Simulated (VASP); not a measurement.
# NbGeAs in VASP: notebook

The runs below take NbGeAs through single point, with PBEsol.

All numbers are computed with VASP 6.6.1; they aren't measurements. Logs are shortened: lines on timing, memory, paths and dates and some standing lists are left out, and cuts for length are marked.

## 1. The cell of the first run

The structure is tetragonal, space group P4/nmm (No. 129). Conventional cell: a = 3.592 Å, b = 3.592 Å, c = 7.971 Å, α = 90.00°, β = 90.00°, γ = 90.00°. Nb (site symmetry 4mm) has 5 As at 2.74 to 2.77 Å and 4 Ge at 2.75 Å and 4 Nb at 3.59 Å within 3.6 Å. Ge (site symmetry -4m2) has 4 Ge at 2.54 Å and 4 Nb at 2.75 Å within 3.4 Å. As (site symmetry 4mm) has 5 Nb at 2.74 to 2.77 Å and 8 As at 3.08 to 3.59 Å and 4 Ge at 3.60 Å within 3.6 Å.

## 2. Single point, PBEsol

INCAR reads:

```
SYSTEM = NbGeAs
  PREC = Accurate
  ENCUT = 520
  EDIFF = 1E-6
  ISMEAR = 0
  SIGMA = 0.1
  LREAL = .FALSE.
  LASPH = .TRUE.
  NELM = 60
  ALGO = Normal
  ISIF = 2
  LWAVE = .FALSE.
  LCHARG = .TRUE.
  GGA = PS
  LELF = .TRUE.
  LVHAR = .TRUE.
  NBANDS = 41
```

KPOINTS reads:

```
regular mesh
0
G
  5 5 3
  0 0 0
```

POSCAR reads:

```
NbGeAs
1.0
    3.5923100000      0.0000000000      0.0000000000
    0.0000000000      3.5923100000      0.0000000000
    0.0000000000      0.0000000000      7.9712700000
Nb Ge As
2 2 2
Direct
    0.0000000000      0.5000000000      0.7384200000
    0.5000000000      0.0000000000      0.2615800000
    0.0000000000      0.0000000000      0.0000000000
    0.5000000000      0.5000000000      0.0000000000
    0.0000000000      0.5000000000      0.3908200000
    0.5000000000      0.0000000000      0.6091800000
```

Potentials or basis: VASP PAW PBE potentials, release 64 (Nb_sv, Ge_d, As).

On the command line:

```sh
cat potpaw_PBE.64/Nb_sv/POTCAR potpaw_PBE.64/Ge_d/POTCAR potpaw_PBE.64/As/POTCAR > POTCAR
mpirun -np 1 vasp_std > vasp.out
```

OUTCAR:

```text
SYSTEM = NbGeAs
   PREC = Accurate
   ENCUT = 520
   EDIFF = 1E-6
   ISMEAR = 0
   LREAL = .FALSE.
   LASPH = .TRUE.
   NELM = 60
   ISIF = 2
   GGA = PS

 ion  position               nearest neighbor table
   1  0.000  0.500  0.738-   6 2.74   6 2.74   6 2.74   6 2.74   4 2.75   4 2.75   3 2.75   3 2.75
                             5 2.77
   2  0.500  0.000  0.262-   5 2.74   5 2.74   5 2.74   5 2.74   4 2.75   3 2.75   3 2.75   4 2.75
                             6 2.77
   3  0.000  0.000  0.000-   4 2.54   4 2.54   4 2.54   4 2.54   2 2.75   2 2.75   1 2.75   1 2.75

   4  0.500  0.500  0.000-   3 2.54   3 2.54   3 2.54   3 2.54   2 2.75   1 2.75   1 2.75   2 2.75

   5  0.000  0.500  0.391-   2 2.74   2 2.74   2 2.74   2 2.74   1 2.77
   6  0.500  0.000  0.609-   1 2.74   1 2.74   1 2.74   1 2.74   2 2.77

  LATTYP: Found a simple tetragonal cell.
 ALAT       =     3.5923100000
 C/A-ratio  =     2.2189816580

  Lattice vectors:

 A1 = (   3.5923100000,   0.0000000000,   0.0000000000)
 A2 = (   0.0000000000,   3.5923100000,   0.0000000000)
 A3 = (   0.0000000000,   0.0000000000,   7.9712700000)

Analysis of symmetry for initial positions (statically):
=====================================================================
 Subroutine PRICEL returns:
 Original cell was already a primitive cell.

 Routine SETGRP: Setting up the symmetry group for a
 simple tetragonal supercell.

 Subroutine GETGRP returns: Found 16 space group operations
 (whereof  8 operations were pure point group operations)
 out of a pool of 16 trial point group operations.

The static configuration has the point symmetry D_2d.
 The point group associated with its full space group is D_4h.

Analysis of symmetry for dynamics (positions and initial velocities):
=====================================================================
 Subroutine PRICEL returns:
 Original cell was already a primitive cell.

 Routine SETGRP: Setting up the symmetry group for a
 simple tetragonal supercell.

 Subroutine GETGRP returns: Found 16 space group operations
 (whereof  8 operations were pure point group operations)
 out of a pool of 16 trial point group operations.

The dynamic configuration has the point symmetry D_2d.
 The point group associated with its full space group is D_4h.

 Subroutine INISYM returns: Found 16 space group operations
 (whereof  8 operations are pure point group operations),
 and found     1 'primitive' translations

----------------------------------------------------------------------------------------

                                     Primitive cell

  volume of cell :     102.8668

  direct lattice vectors                    reciprocal lattice vectors
     3.592310000  0.000000000  0.000000000     0.278372412  0.000000000  0.000000000
     0.000000000  3.592310000  0.000000000     0.000000000  0.278372412  0.000000000
     0.000000000  0.000000000  7.971270000     0.000000000  0.000000000  0.125450524

  length of vectors
     3.592310000  3.592310000  7.971270000     0.278372412  0.278372412  0.125450524

  position of ions in fractional coordinates (direct lattice)
     0.000000000  0.500000000  0.738420000
     0.500000000  0.000000000  0.261580000
     0.000000000  0.000000000  0.000000000
     0.500000000  0.500000000  0.000000000
     0.000000000  0.500000000  0.390820000
     0.500000000  0.000000000  0.609180000

  ion indices of the primitive-cell ions
   primitive index   ion index
                 1           1
                 2           2
                 3           3
                 4           4
                 5           5
                 6           6

----------------------------------------------------------------------------------------

 KPOINTS: regular mesh

Automatic generation of k-mesh.
 Grid dimensions read from file:
 generate k-points for:    5    5    3

 Generating k-lattice:

  Cartesian coordinates                     Fractional coordinates (reciprocal lattice)
     0.055674482  0.000000000  0.000000000     0.200000000  0.000000000  0.000000000
     0.000000000  0.055674482  0.000000000     0.000000000  0.200000000  0.000000000
     0.000000000  0.000000000  0.041816841     0.000000000  0.000000000  0.333333333

  Length of vectors
     0.055674482  0.055674482  0.041816841

  Shift w.r.t. Gamma in fractional coordinates (k-lattice)
     0.000000000  0.000000000  0.000000000

 Subroutine IBZKPT returns following result:
 ===========================================

 Found     12 irreducible k-points:

 Following reciprocal coordinates:
            Coordinates               Weight
  0.000000  0.000000  0.000000      1.000000
  0.200000  0.000000  0.000000      4.000000
  0.400000  0.000000  0.000000      4.000000
  0.200000  0.200000  0.000000      4.000000
  0.400000  0.200000  0.000000      8.000000
  0.400000  0.400000  0.000000      4.000000
  0.000000  0.000000  0.333333      2.000000
  0.200000  0.000000  0.333333      8.000000
  0.400000  0.000000  0.333333      8.000000
  0.200000  0.200000  0.333333      8.000000
  0.400000  0.200000  0.333333     16.000000
  0.400000  0.400000  0.333333      8.000000
   k-points           NKPTS =     12   k-points in BZ     NKDIM =     12   number of bands    NBANDS=     41
   number of dos      NEDOS =    301   number of ions     NIONS =      6
   total plane-waves  NPLWV =  47040
   dimension x,y,z NGX =    28 NGY =   28 NGZ =   60
   dimension x,y,z NGXF=    56 NGYF=   56 NGZF=  120
   ions per type =               2   2   2
   NGX,Y,Z   is equivalent  to a cutoff of  12.96, 12.96, 12.51 a.u.
   NGXF,Y,Z  is equivalent  to a cutoff of  25.92, 25.92, 25.03 a.u.
 SYSTEM =  NbGeAs
   PREC   = accura    normal or accurate (medium, high low for compatibility)
   ISTART =      0    job   : 0-new  1-cont  2-samecut
   ICHARG =      2    charge: 1-file 2-atom 10-const
   ISPIN  =      1    spin polarized calculation?
   LNONCOLLINEAR =      F non collinear calculations
   LSORBIT =      F    spin-orbit coupling
   LASPH  =      T    aspherical Exc in radial PAW
   ENCUT  =  520.0 eV  38.22 Ry    6.18 a.u.   6.68  6.68 14.82*2*pi/ulx,y,z
   NELM   =     60;   NELMIN=  2; NELMDL= -5     # of ELM steps
   EDIFF  = 0.1E-05   stopping-criterion for ELM
   LREAL  =      F    real-space projection
   EDIFFG = 0.1E-04   stopping-criterion for IOM
   NSW    =      0    number of steps for IOM
   IBRION =     -1    ionic relax: 0-MD 1-quasi-New 2-CG
   NFREE  =      0    steps in history (QN), initial steepest desc. (CG)
   ISIF   =      2    stress and relaxation
   ISYM   =      2    0-nonsym 1-usesym 2-fastsym
   POTIM  = 0.5000    time-step for ionic-motion
   TEBEG  =    0.0;   TEEND  =   0.0 temperature during run
   PSTRESS=    0.0 pullay stress
   NELECT =      64.0000    total number of electrons
   NUPDOWN=      -1.0000    fix difference up-down
   EMIN   =  10.00;   EMAX   =-10.00  energy-range for DOS
   EFERMI =   0.00;   METHOD = LEGACY
   ISMEAR =     0;   SIGMA  =   0.10  broadening in eV -4-tet -1-fermi 0-gaus
   EFERMI_NEDOS =   21; number of points for ismear=-14 and -15
   IALGO  =     38    algorithm
   IMIX   =      4    mixing-type and parameters
     AMIX     =   0.40;   BMIX     =  1.00
     AMIX_MAG =   1.60;   BMIX_MAG =  1.00
  volume/ion in A,a.u.               =      17.14       115.70
  Fermi-wavevector in a.u.,A,eV,Ry     =   1.397579  2.641042 26.575277  1.953228
  Thomas-Fermi vector in A             =   2.520822
   LORBIT       =      0    0 simple, 1 ext, 2 COOP (PROOUT), +10 PAW based schemes
   GGA     = PS    functional components
   LHFCALC =     F    Hartree Fock is set to
   AEXX    =    0.0000 exact exchange contribution
   IVDW    =     0    specifies the selected vdW correction
   LEPSILON=     F    determine dielectric tensor
   LRPA    =     F    only Hartree local field effects (RPA)
 non-spin polarized calculation
 Gauss-broadening in eV      SIGMA  =   0.10
  energy-cutoff  :      520.00
  volume of cell :      102.87
 maximum number of plane-waves:      2795
 NGX is ok and might be reduce to    28
   NGX = 13   NGY = 13   NGZ = 29

 number of electron      63.9999993 magnetization

 Free energy of the ion-electron system (eV)
  ---------------------------------------------------
  ext. energy  EPLUGINS =         0.00000000
  ---------------------------------------------------
  free energy    TOTEN  =       -45.15702531 eV

  energy without entropy =      -45.14775209  energy(sigma->0) =      -45.15238870

 E-fermi :   9.2090     XC(G=0): -11.9983

 val. band max:        9.1907430791   @ k =   0.0000   0.0000   0.0000
 cond. band min:       9.2439314975   @ k =   0.2000   0.0000   0.0000
 fundamental gap:      0.0531884185
 Fermi energy:         9.2090073543

 k-point     1 :       0.0000    0.0000    0.0000
  band No.  band energies     occupation
      1     -46.0485      2.00000
      2     -46.0478      2.00000
      3     -22.1743      2.00000
      4     -22.1456      2.00000
      5     -22.1303      2.00000
      6     -22.1303      2.00000
[... 33 lines left out ...]
     40      13.1268      0.00000
     41      13.1402      0.00000

 k-point     2 :       0.2000    0.0000    0.0000
  band No.  band energies     occupation
      1     -46.0462      2.00000
      2     -46.0455      2.00000
      3     -22.1740      2.00000
      4     -22.1735      2.00000
      5     -22.1649      2.00000
      6     -22.1433      2.00000
[... 33 lines left out ...]
     40      13.1066      0.00000
     41      13.1315      0.00000

 k-point     3 :       0.4000    0.0000    0.0000
  band No.  band energies     occupation
      1     -46.0422      2.00000
      2     -46.0420      2.00000
      3     -22.2426      2.00000
      4     -22.2424      2.00000
      5     -22.1510      2.00000
      6     -22.1423      2.00000
[... 33 lines left out ...]
     40      12.5283      0.00000
     41      12.9846      0.00000

 k-point     4 :       0.2000    0.2000    0.0000
  band No.  band energies     occupation
      1     -46.0438      2.00000
      2     -46.0433      2.00000
      3     -22.1718      2.00000
      4     -22.1685      2.00000
      5     -22.1674      2.00000
      6     -22.1637      2.00000
[... 33 lines left out ...]
     40      13.1960      0.00000
     41      13.9892      0.00000

 k-point     5 :       0.4000    0.2000    0.0000
  band No.  band energies     occupation
      1     -46.0399      2.00000
      2     -46.0397      2.00000
      3     -22.2357      2.00000
      4     -22.2357      2.00000
      5     -22.1589      2.00000
      6     -22.1586      2.00000
[... 33 lines left out ...]
     40      12.8923      0.00000
     41      13.6576      0.00000

 k-point     6 :       0.4000    0.4000    0.0000
  band No.  band energies     occupation
      1     -46.0362      2.00000
      2     -46.0361      2.00000
      3     -22.2288      2.00000
      4     -22.2273      2.00000
      5     -22.2216      2.00000
      6     -22.2201      2.00000
[... 33 lines left out ...]
     40      12.7970      0.00000
     41      14.0062      0.00000

 k-point     7 :       0.0000    0.0000    0.3333
  band No.  band energies     occupation
      1     -46.0484      2.00000
      2     -46.0479      2.00000
      3     -22.1681      2.00000
      4     -22.1518      2.00000
      5     -22.1310      2.00000
      6     -22.1310      2.00000
[... 33 lines left out ...]
     40      12.9265      0.00000
     41      12.9284      0.00000

 k-point     8 :       0.2000    0.0000    0.3333
  band No.  band energies     occupation
      1     -46.0460      2.00000
      2     -46.0457      2.00000
      3     -22.1745      2.00000
      4     -22.1739      2.00000
      5     -22.1595      2.00000
      6     -22.1479      2.00000
[... 33 lines left out ...]
     40      13.1439      0.00000
     41      13.7605      0.00000

 k-point     9 :       0.4000    0.0000    0.3333
  band No.  band energies     occupation
      1     -46.0422      2.00000
      2     -46.0420      2.00000
      3     -22.2431      2.00000
      4     -22.2425      2.00000
      5     -22.1488      2.00000
      6     -22.1439      2.00000
[... 33 lines left out ...]
     40      12.9167      0.00000
     41      13.3885      0.00000

 k-point    10 :       0.2000    0.2000    0.3333
  band No.  band energies     occupation
      1     -46.0437      2.00000
      2     -46.0434      2.00000
      3     -22.1714      2.00000
      4     -22.1703      2.00000
      5     -22.1669      2.00000
      6     -22.1643      2.00000
[... 33 lines left out ...]
     40      12.7742      0.00000
     41      13.6149      0.00000

 k-point    11 :       0.4000    0.2000    0.3333
  band No.  band energies     occupation
      1     -46.0399      2.00000
      2     -46.0398      2.00000
      3     -22.2361      2.00000
      4     -22.2356      2.00000
      5     -22.1591      2.00000
      6     -22.1586      2.00000
[... 33 lines left out ...]
     40      13.3697      0.00000
     41      13.8605      0.00000

 k-point    12 :       0.4000    0.4000    0.3333
  band No.  band energies     occupation
      1     -46.0362      2.00000
      2     -46.0361      2.00000
      3     -22.2270      2.00000
      4     -22.2255      2.00000
      5     -22.2235      2.00000
      6     -22.2219      2.00000
[... 33 lines left out ...]
     40      13.4884      0.00000
     41      14.1407      0.00000

------------------------ aborting loop because EDIFF is reached ----------------------------------------

  FORCE on cell =-STRESS in cart. coord.  units (eV):
  Direction    XX          YY          ZZ          XY          YZ          ZX
  --------------------------------------------------------------------------------------
  -------------------------------------------------------------------------------------
  Total       -2.3415431     -2.3415431     -3.1120108      0.0000000      0.0000000      0.0000000
  in kB      -36.4701541    -36.4701541    -48.4703935      0.0000000      0.0000000      0.0000000
  external PRESSURE =     -40.4702339 kB  Pullay stress =       0.0000000 kB

 VOLUME and BASIS-vectors are now :
 -----------------------------------------------------------------------------
  energy-cutoff  :      520.00
  volume of cell :      102.87
      direct lattice vectors                 reciprocal lattice vectors
     3.592310000  0.000000000  0.000000000     0.278372412  0.000000000  0.000000000
     0.000000000  3.592310000  0.000000000     0.000000000  0.278372412  0.000000000
     0.000000000  0.000000000  7.971270000     0.000000000  0.000000000  0.125450524

 POSITION                                       TOTAL-FORCE (eV/Angst)
 -----------------------------------------------------------------------------------
      0.00000      1.79615      5.88615        -0.000000      0.000000      0.069683
      1.79615      0.00000      2.08512         0.000000      0.000000     -0.069683
      0.00000      0.00000      0.00000         0.000000      0.000000      0.000000
      1.79615      1.79615      0.00000         0.000000     -0.000000      0.000000
      0.00000      1.79615      3.11533         0.000000      0.000000     -0.012776
      1.79615      0.00000      4.85594         0.000000     -0.000000      0.012776
 -----------------------------------------------------------------------------------
    total drift:                                0.000000      0.000000     -0.000000

  FREE ENERGIE OF THE ION-ELECTRON SYSTEM (eV)
  ---------------------------------------------------
  free  energy   TOTEN  =       -45.1570253123 eV

  energy  without entropy=      -45.1477520893  energy(sigma->0) =      -45.15238870
```

Run time: 35 s. Hardware: 1 thread of AMD EPYC 9R45 (Zen 5), shared host; peak memory 0.19 GiB.

Results:

- Free energy: -45.1570 eV
- Pressure: -4.0 GPa
- Largest force: 0.070 eV/Å
- Band gap on the k mesh: zero (bands 32 and 33 overlap by 0.34 eV)

Forces on the atoms (eV/Å):
```
Nb   0.000  0.000  0.070
Nb   0.000  0.000 -0.070
Ge   0.000  0.000  0.000
Ge   0.000  0.000  0.000
As   0.000  0.000 -0.013
As   0.000  0.000  0.013
```

Caveat: the PAW data sets were made with another functional, which shifts forces and pressure a little.

## 3. Single point, PBEsol

INCAR reads:

```
SYSTEM = NbGeAs
PREC     = Accurate       ! precision mode
ENCUT    = 520            ! plane-wave cutoff, eV
EDIFF    = 1E-7           ! SCF threshold, eV
ISMEAR   = 0              ! smearing method
SIGMA    = 0.1            ! smearing width, eV
LREAL    = .False.        ! projectors in reciprocal space
LASPH    = .True.         ! aspherical terms in the spheres
NELM     = 60             ! most SCF steps
ALGO     = Normal         ! electronic algorithm
ISIF     = 2              ! what is computed and relaxed
LWAVE    = .False.        ! write WAVECAR
LCHARG   = .True.         ! write CHGCAR
GGA      = PS             ! functional
LELF     = .True.         ! ELF
LVHAR    = .True.       
NBANDS   = 41             ! bands
```

KPOINTS reads:

```
regular mesh
0
Gamma
  5 5 3
  0 0 0
```

Edit POSCAR of step 2 so:

```diff
@@ -9,3 +9,3 @@
     0.0000000000      0.5000000000      0.7384200000
-    0.5000000000      0.0000000000      0.2615800000
+    0.4860813794      0.0000000000      0.2615800000
     0.0000000000      0.0000000000      0.0000000000
```

Potentials or basis: VASP PAW PBE potentials, release 64 (Nb_sv, Ge_d, As).

On the command line:

```sh
cat potpaw_PBE.64/Nb_sv/POTCAR potpaw_PBE.64/Ge_d/POTCAR potpaw_PBE.64/As/POTCAR > POTCAR
mpirun -np 1 vasp_std > vasp.out
```

Wall time 72 s (1 thread of AMD EPYC 9R45 (Zen 5), shared host); peak memory 0.22 GiB.

The run converged. Its results:

- Free energy: -45.1461 eV
- Pressure: -4.0 GPa
- Largest force: 0.444 eV/Å
- Band gap on the k mesh: zero (bands 32 and 33 overlap by 0.32 eV)

Forces in eV/Å, atoms in the order of the input:
```
Nb   0.022  0.000  0.073
Nb   0.439  0.000 -0.071
Ge  -0.152  0.000 -0.011
Ge  -0.011  0.000  0.001
As  -0.249  0.000 -0.002
As  -0.049  0.000  0.010
```

Stress tensor (GPa, compression positive):
```
-3.60  0.00 -0.02
 0.00 -3.69  0.00
-0.02  0.00 -4.78
```

Levels at points of the mesh, in eV from the Fermi level:
| k point | band 30 | band 31 | band 32 | band 33 | band 34 | band 35 |
| --- | --- | --- | --- | --- | --- | --- |
| (0.00, 0.00, 0.00) | -0.40 | -0.40 | -0.34 | -0.02 | 0.54 | 0.59 |

Caveat: the PAW data sets were made with another functional, which shifts forces and pressure a little.

## 4. Single point, PBEsol

INCAR reads:

```
SYSTEM = NbGeAs
  ALGO = Normal
  EDIFF = 1E-6
  ENCUT = 520
  GGA = PS
  ISIF = 2
  ISMEAR = 0
  LASPH = .TRUE.
  LCHARG = .TRUE.
  LELF = .TRUE.
  LREAL = .FALSE.
  LVHAR = .TRUE.
  LWAVE = .FALSE.
  NBANDS = 41
  NELM = 60
  PREC = Accurate
  SIGMA = 0.1
```

KPOINTS reads:

```
k-points
0
G
  5 5 3
  0 0 0
```

Edit POSCAR of step 3 so:

```diff
@@ -9,3 +9,3 @@
     0.0000000000      0.5000000000      0.7384200000
-    0.4860813794      0.0000000000      0.2615800000
+    0.4930406897      0.0000000000      0.2615800000
     0.0000000000      0.0000000000      0.0000000000
```

On the command line:

```sh
cat potpaw_PBE.64/Nb_sv/POTCAR potpaw_PBE.64/Ge_d/POTCAR potpaw_PBE.64/As/POTCAR > POTCAR
mpirun -np 1 vasp_std > vasp.out
```

Wall time 66 s (1 thread of AMD EPYC 9R45 (Zen 5), shared host); peak memory 0.22 GiB.

Results (log left out):

```
Free energy            : -45.1543 eV
Pressure               : -4.1 GPa
Largest force          : 0.228 eV/Å
Band gap on the k mesh : zero (bands 32 and 33 overlap by 0.33 eV)
```

Forces on the atoms (eV/Å):
```
Nb   0.012  0.000  0.070
Nb   0.218  0.000 -0.069
Ge  -0.075  0.000 -0.003
Ge  -0.006  0.000  0.000
As  -0.124  0.000 -0.010
As  -0.025  0.000  0.012
```

Stress tensor (GPa, compression positive):
```
-3.65  0.00 -0.01
 0.00 -3.67  0.00
-0.01  0.00 -4.84
```

Levels at points of the mesh, in eV from the Fermi level:
| k point | band 28 | band 29 | band 30 | band 31 | band 32 | band 33 | band 34 | band 35 | band 36 | band 37 |
| --- | --- | --- | --- | --- | --- | --- | --- | --- | --- | --- |
| (0.00, 0.00, 0.00) | -2.16 | -2.16 | -0.40 | -0.40 | -0.34 | -0.02 | 0.54 | 0.59 | 0.71 | 1.92 |

Caveat: the PAW data sets were made with another functional, which shifts forces and pressure a little.

(Continued in part 2 of 2.)
